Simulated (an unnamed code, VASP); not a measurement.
## NaCl: VASP beside the unnamed code

One calculation is typed for both programs; each brings its own data sets and cutoff. How far apart do they land? The cell comes out of the VASP series on this material, whose earlier steps may have relaxed, scaled or displaced it; both programs get it as it stands.

Program: the unnamed code. Level of theory: plane waves, with VASP 6.6.1 beside it; zone-centre phonons at PBEsol. Results are calculated unless marked as measured.

## (1) Starting point

The structure is cubic, space group Pm-3m (No. 221). The conventional cell has a = 3.502 Å, b = 3.502 Å, c = 3.502 Å, α = 90.00°, β = 90.00°, γ = 90.00°. Nearest to Na lie 8 Cl at 3.03 Å. Cl has 8 Na at 3.03 Å nearest. Farther neighbours and most contacts between anions are not listed.

## (2) the unnamed code: zone-centre phonons, PBEsol

The unnamed code runs on its default PAW (the set named soft_2) files.

Second derivatives magnify differences that forces hide, and they need a tight electronic threshold.

File input.yaml:

```yaml
crystal:
  lattice:
    - [3.50219, 0.0, 0.0]
    - [0.0, 3.50219, 0.0]
    - [0.0, 0.0, 3.50219]
  atoms:
    - { symbol: Na, position: [0.0, 0.0, 0.0] }
    - { symbol: Cl, position: [0.5, 0.5, 0.5] }
hamiltonian:
  xc: pbesol
  pseudopotentials: { kind: paw }
kpoints:
  mp_grid: { grid: [12, 12, 12] }
scf:
  occupations: { method: fixed }
phonons:
  method: dfpt
  qpoints: [[0, 0, 0]]
  dielectric: true
  rigid_motions: translations
```

Command:

```
> dft run input.yaml --threads 4 --pin off --max-ram 9216MiB --backend cpu --events-out ev --progress --plain --runs-dir out
```

Numbers of over 12 decimals in the logs are rounded to 6 here.

What it wrote:

```text
Engine: dft, aarch64-unknown-linux-gnu
Pseudopotentials: kind: paw
Pseudopotential: Na, paw, valence charge 9, recommended cutoff 420 eV (normal), Na.paw
Pseudopotential: Cl, paw, valence charge 7, recommended cutoff 420 eV (normal), Cl.paw
Functional definition: PBEsol
  exchange = pbesol_x
  correlation = pbesol_c
Crystal: 2 atoms, lattice volume = 42.956 Å³
Basis set: ecut = 420 eV, 847 PW (Γ), exchange–correlation on 48×48×48 points (8 copies of the dense FFT grid, shifted against one another)
Bands: 12, of which v1, the nominal top of the filled ones, is band 8 counted from 1 (7 counted from 0)
Symmetry: 48 space group operations
k-points: 196 of 1728 (irreducible under 8 space group operations, time reversal used)
Non-local potential: Na, projectors of the file, l = 0: 3, l = 1: 2, l = 2: 1
Non-local potential: Cl, projectors of the file, l = 0: 2, l = 1: 2, l = 2: 2
PAW form: soft (Blöchl's): semilocal exchange-correlation on the pseudo side does not see the compensation charge
PAW frozen core: Na, regenerated for the run's functional, and the local potential with it (the file was generated under x = pbe(κ = 0.804, μ = 0.219515), c = pbe(β = 0.066725))
PAW frozen core: Cl, regenerated for the run's functional, and the local potential with it (the file was generated under x = pbe(κ = 0.804, μ = 0.219515), c = pbe(β = 0.066725))
PAW one-centre angular grid: Na, 110 points (default); XC on 64 Gauss nodes
PAW one-centre angular grid: Cl, 110 points (default); XC on 64 Gauss nodes
Initial density: superposition of atomic densities (neutral atoms: chi_scale 0, normalization atom), corrected by the library's trained network
Initial wavefunctions: pseudopotential atomic-orbital guess
Functional: x = pbesol(κ = 0.804, μ = 0.123457), c = pbesol(β = 0.046)
SCF iter   1: F=—  HF=-2540.012645 eV  |F-HF|=—  |Δ(HF+E_count)|=         —  Δρ=3.16e-3  dr2=4.91e-3  ethr=1.77e-3  ⟨swp⟩=4.9  Hψ=11753  notcnv=0  defer=320
preconditioner: auto → none  [insulator: Δε(μ)=3.755 eV  Ē_g=13.226 eV  n_scr=6 (ndim 8)  ℏωp=16.0 eV  f_vac=0.013  ε∞_Penn≈2.5]
SCF iter   2: F=—  HF=-2540.009518 eV  |F-HF|=—  |Δ(HF+E_count)|=   3.13e-3  Δρ=1.31e-3  dr2=9.09e-4  ethr=3.07e-5  ⟨swp⟩=2.4  Hψ=5098  notcnv=0  defer=372
SCF iter   3: F=—  HF=-2540.009412 eV  |F-HF|=—  |Δ(HF+E_count)|=   1.06e-4  Δρ=7.67e-4  dr2=3.47e-4  ethr=5.68e-6  ⟨swp⟩=2.0  Hψ=3545  notcnv=0  defer=375
SCF iter   4: F=—  HF=-2540.009287 eV  |F-HF|=—  |Δ(HF+E_count)|=   1.25e-4  Δρ=1.30e-4  dr2=5.34e-6  ethr=2.17e-6  ⟨swp⟩=2.0  Hψ=3321  notcnv=0  defer=366
SCF iter   5: F=—  HF=-2540.009292 eV  |F-HF|=—  |Δ(HF+E_count)|=   4.77e-6  Δρ=5.56e-5  dr2=2.20e-6  ethr=3.34e-8  ⟨swp⟩=2.1  Hψ=3221  notcnv=0  defer=1
SCF iter   6: F=—  HF=-2540.009287 eV  |F-HF|=—  |Δ(HF+E_count)|=   4.75e-6  Δρ=2.01e-5  dr2=2.77e-7  ethr=1.37e-8  ⟨swp⟩=2.0  Hψ=2805  notcnv=0
SCF iter   7: F=—  HF=-2540.009287 eV  |F-HF|=—  |Δ(HF+E_count)|=   1.91e-7  Δρ=4.23e-6  dr2=1.16e-8  ethr=1.73e-9  ⟨swp⟩=2.0  Hψ=2893  notcnv=0
SCF iter   8: F=-2540.009287 eV  HF=-2540.009287 eV  |F-HF|=1.18e-11  |Δ(HF+E_count)|=   2.34e-9  Δρ=4.02e-7  dr2=6.43e-11  ethr=1.00e-12  ⟨swp⟩=5.5  Hψ=12801  notcnv=0
SCF 1 converged in 8 iterations: F = -2540.009287 eV  dr2 = 6.43e-11
  greatest PAW one-centre occupation: 0.999 electrons in one spin orbital (limit 2), on the Na atom at site 0 (counted from 0), in its partial waves of l = 0
DFPT response loops at Γ: preconditioner auto → none (the input reference at scf.mixing.eps_inf says where Resta's filter doesn't serve); β = 0.50; Broyden in place of MSR1
SCF converged after 8 iterations
Free energy (F): -2540.009287 eV
Harris-Foulkes:  -2540.009287 eV  (|F-HF|=1.18e-11)
Internal energy: -2540.009287 eV  (E = F + TS)
E sigma→0 (E₀):  -2540.009287 eV
Fermi energy:    2.285671 eV
--- Per-component energies (eV) ---
  E_band       = -228.634066
  E_kinetic    = 282.131234
  E_local      = -1474.194550  (includes V_loc(G=0)·N_el)
  E_nonlocal   = 144.649895
  E_hartree    = 513.415085
  E_xc         = -144.855013
  E_vxc        = -171.666949  (∫ρ·V_xc dr)
  E_paw        = -895.281162  (= ΣΔE_a)
  E_vpaw       = -36.383940  (= ΣTr[D̂ρ^β])
  E_aug_tail   = 0.000071  (compensation charges beyond the density's cutoff)
  E_ewald      = -966.007972
  E_core_change = 0.133126  (= ΣΔE_core)
  E_smearing   = -0.000000  (= −TS)
  E_closure    = 0.000000  (closes the sum)
  Σ components = -2540.009287   (vs F -2540.009287, Δ=0.00e0)
--- Band table (eV; the first three rows and the last of 196) ---
  k-point 0: bands = [... 4 lower, -11.0828, 1.7857, 1.7857, 1.7857, 6.1254, 10.6325, 10.6325, 17.7826]
  k-point 1: bands = [... 4 lower, -11.0602, 1.5423, 1.8009, 1.8009, 6.3440, 10.7081, 10.7928, 16.8628]
  k-point 2: bands = [... 4 lower, -10.9973, 0.9733, 1.8430, 1.8430, 6.8598, 10.9325, 11.1767, 15.9176]
  k-point 195: bands = [... 4 lower, -10.1730, 0.4071, 0.4071, 0.4071, 9.2200, 9.2200, 9.2200, 13.9703]
--- Phonons (Γ-DFPT): 2 representative perturbations + reference, on 196 of 1728 k-points (Σ response iterations 6) ---
  k mesh reduced under 8 symmetry operations, with k and −k counted as one. Each operation leaves every solved perturbation unchanged. A smaller set is not considered because the run solves the response to a homogeneous field
  ASR residual: 1.432e-4 → 0.000e0 eV/Å²; symmetrization residual: 1.106e-7 eV/Å²
  ASR residual per site (eV/Å²): 1.43e-4 9.26e-5
  Γ frequencies (cm⁻¹): 0.00 0.00 0.00 74.07 74.07 74.07
  ε∞ (high-frequency dielectric tensor):
        2.750926    -0.000000    -0.000000
        0.000000     2.750926     0.000000
        0.000000     0.000000     2.750926
  ε⁰ (static dielectric tensor: ions relaxed, cell fixed):
       23.927724    -0.000000    -0.000000
       -0.000000    23.927724     0.000000
       -0.000000     0.000000    23.927724
  ε⁰ − ε∞ (ionic part):
       21.176798    -0.000000    -0.000000
       -0.000000    21.176798     0.000000
       -0.000000     0.000000    21.176798
  softest optical mode at Γ: 74.07 cm⁻¹; the repairs (sum rule, projections) moved no ω² at Γ by more than (1.30 cm⁻¹)²
  Born effective charges Z* (e; rows j = field, columns β = displacement):
    site 0:
         1.18936   -0.00000   -0.00000
        -0.00000    1.18936    0.00000
         0.00000    0.00000    1.18936
    site 1:
        -1.18936    0.00000    0.00000
         0.00000   -1.18936    0.00000
         0.00000    0.00000   -1.18936
  Z* charge neutrality: 1.044e-6 e pre-enforcement
  k-mesh period / interband length: 42.0 Å / 1.62 Å = 25.90 at k = (0.0000, 0.0000, 0.0000), direct gap 4.340 eV — 14 or more, which is no proof of convergence
  optical modes at Γ without the LO–TO term, one row a degenerate level:
      ω (cm⁻¹)  modes    IR ((D/Å)²/amu)
         74.07      3             7.0205
  optical modes at Γ + LO–TO along q̂ = [1.0000, 0.0000, 0.0000]:
      ω (cm⁻¹)  modes    IR ((D/Å)²/amu)
         74.07      2             4.6803
        218.46      1             2.3402
  optical modes at Γ + LO–TO along q̂ = [0.0000, 1.0000, 0.0000]:
      ω (cm⁻¹)  modes    IR ((D/Å)²/amu)
         74.07      2             4.6803
        218.46      1             2.3402
  optical modes at Γ + LO–TO along q̂ = [0.0000, 0.0000, 1.0000]:
      ω (cm⁻¹)  modes    IR ((D/Å)²/amu)
         74.07      2             4.6803
        218.46      1             2.3402
--- Phonons (arbitrary-q DFPT): 1 explicit q-point ---
  q = [0, 0, 0] (of the zone-centre solve; hermiticity 7.86e-7, symmetrization 1.08e-12): -0.00 0.00 0.00 74.07 74.07 74.07
  sum rule: each row above includes the acoustic sum rule's correction from the zone centre's row sums; it moved no ω² by more than (1.30 cm⁻¹)²
```

Run time: 15 s. Hardware: 4 threads of Arm Neoverse N1, shared host; peak memory 0.58 GiB; 56 s of CPU time.

(Part 1 of 2 ends here.)

[Lines on the potential files, build, host, timing and source positions are cut from VASP's logs without a mark.]

[Logs are printed without paths, hosts, clocks, repeated set-up lines and the standing remarks that a program may print on its own settings, such as how far it seeks lower states.]

[Hosts, paths, dates, database ids (printed as entryN), source tags and the programs' standing remarks are cut or masked in the printed files.]
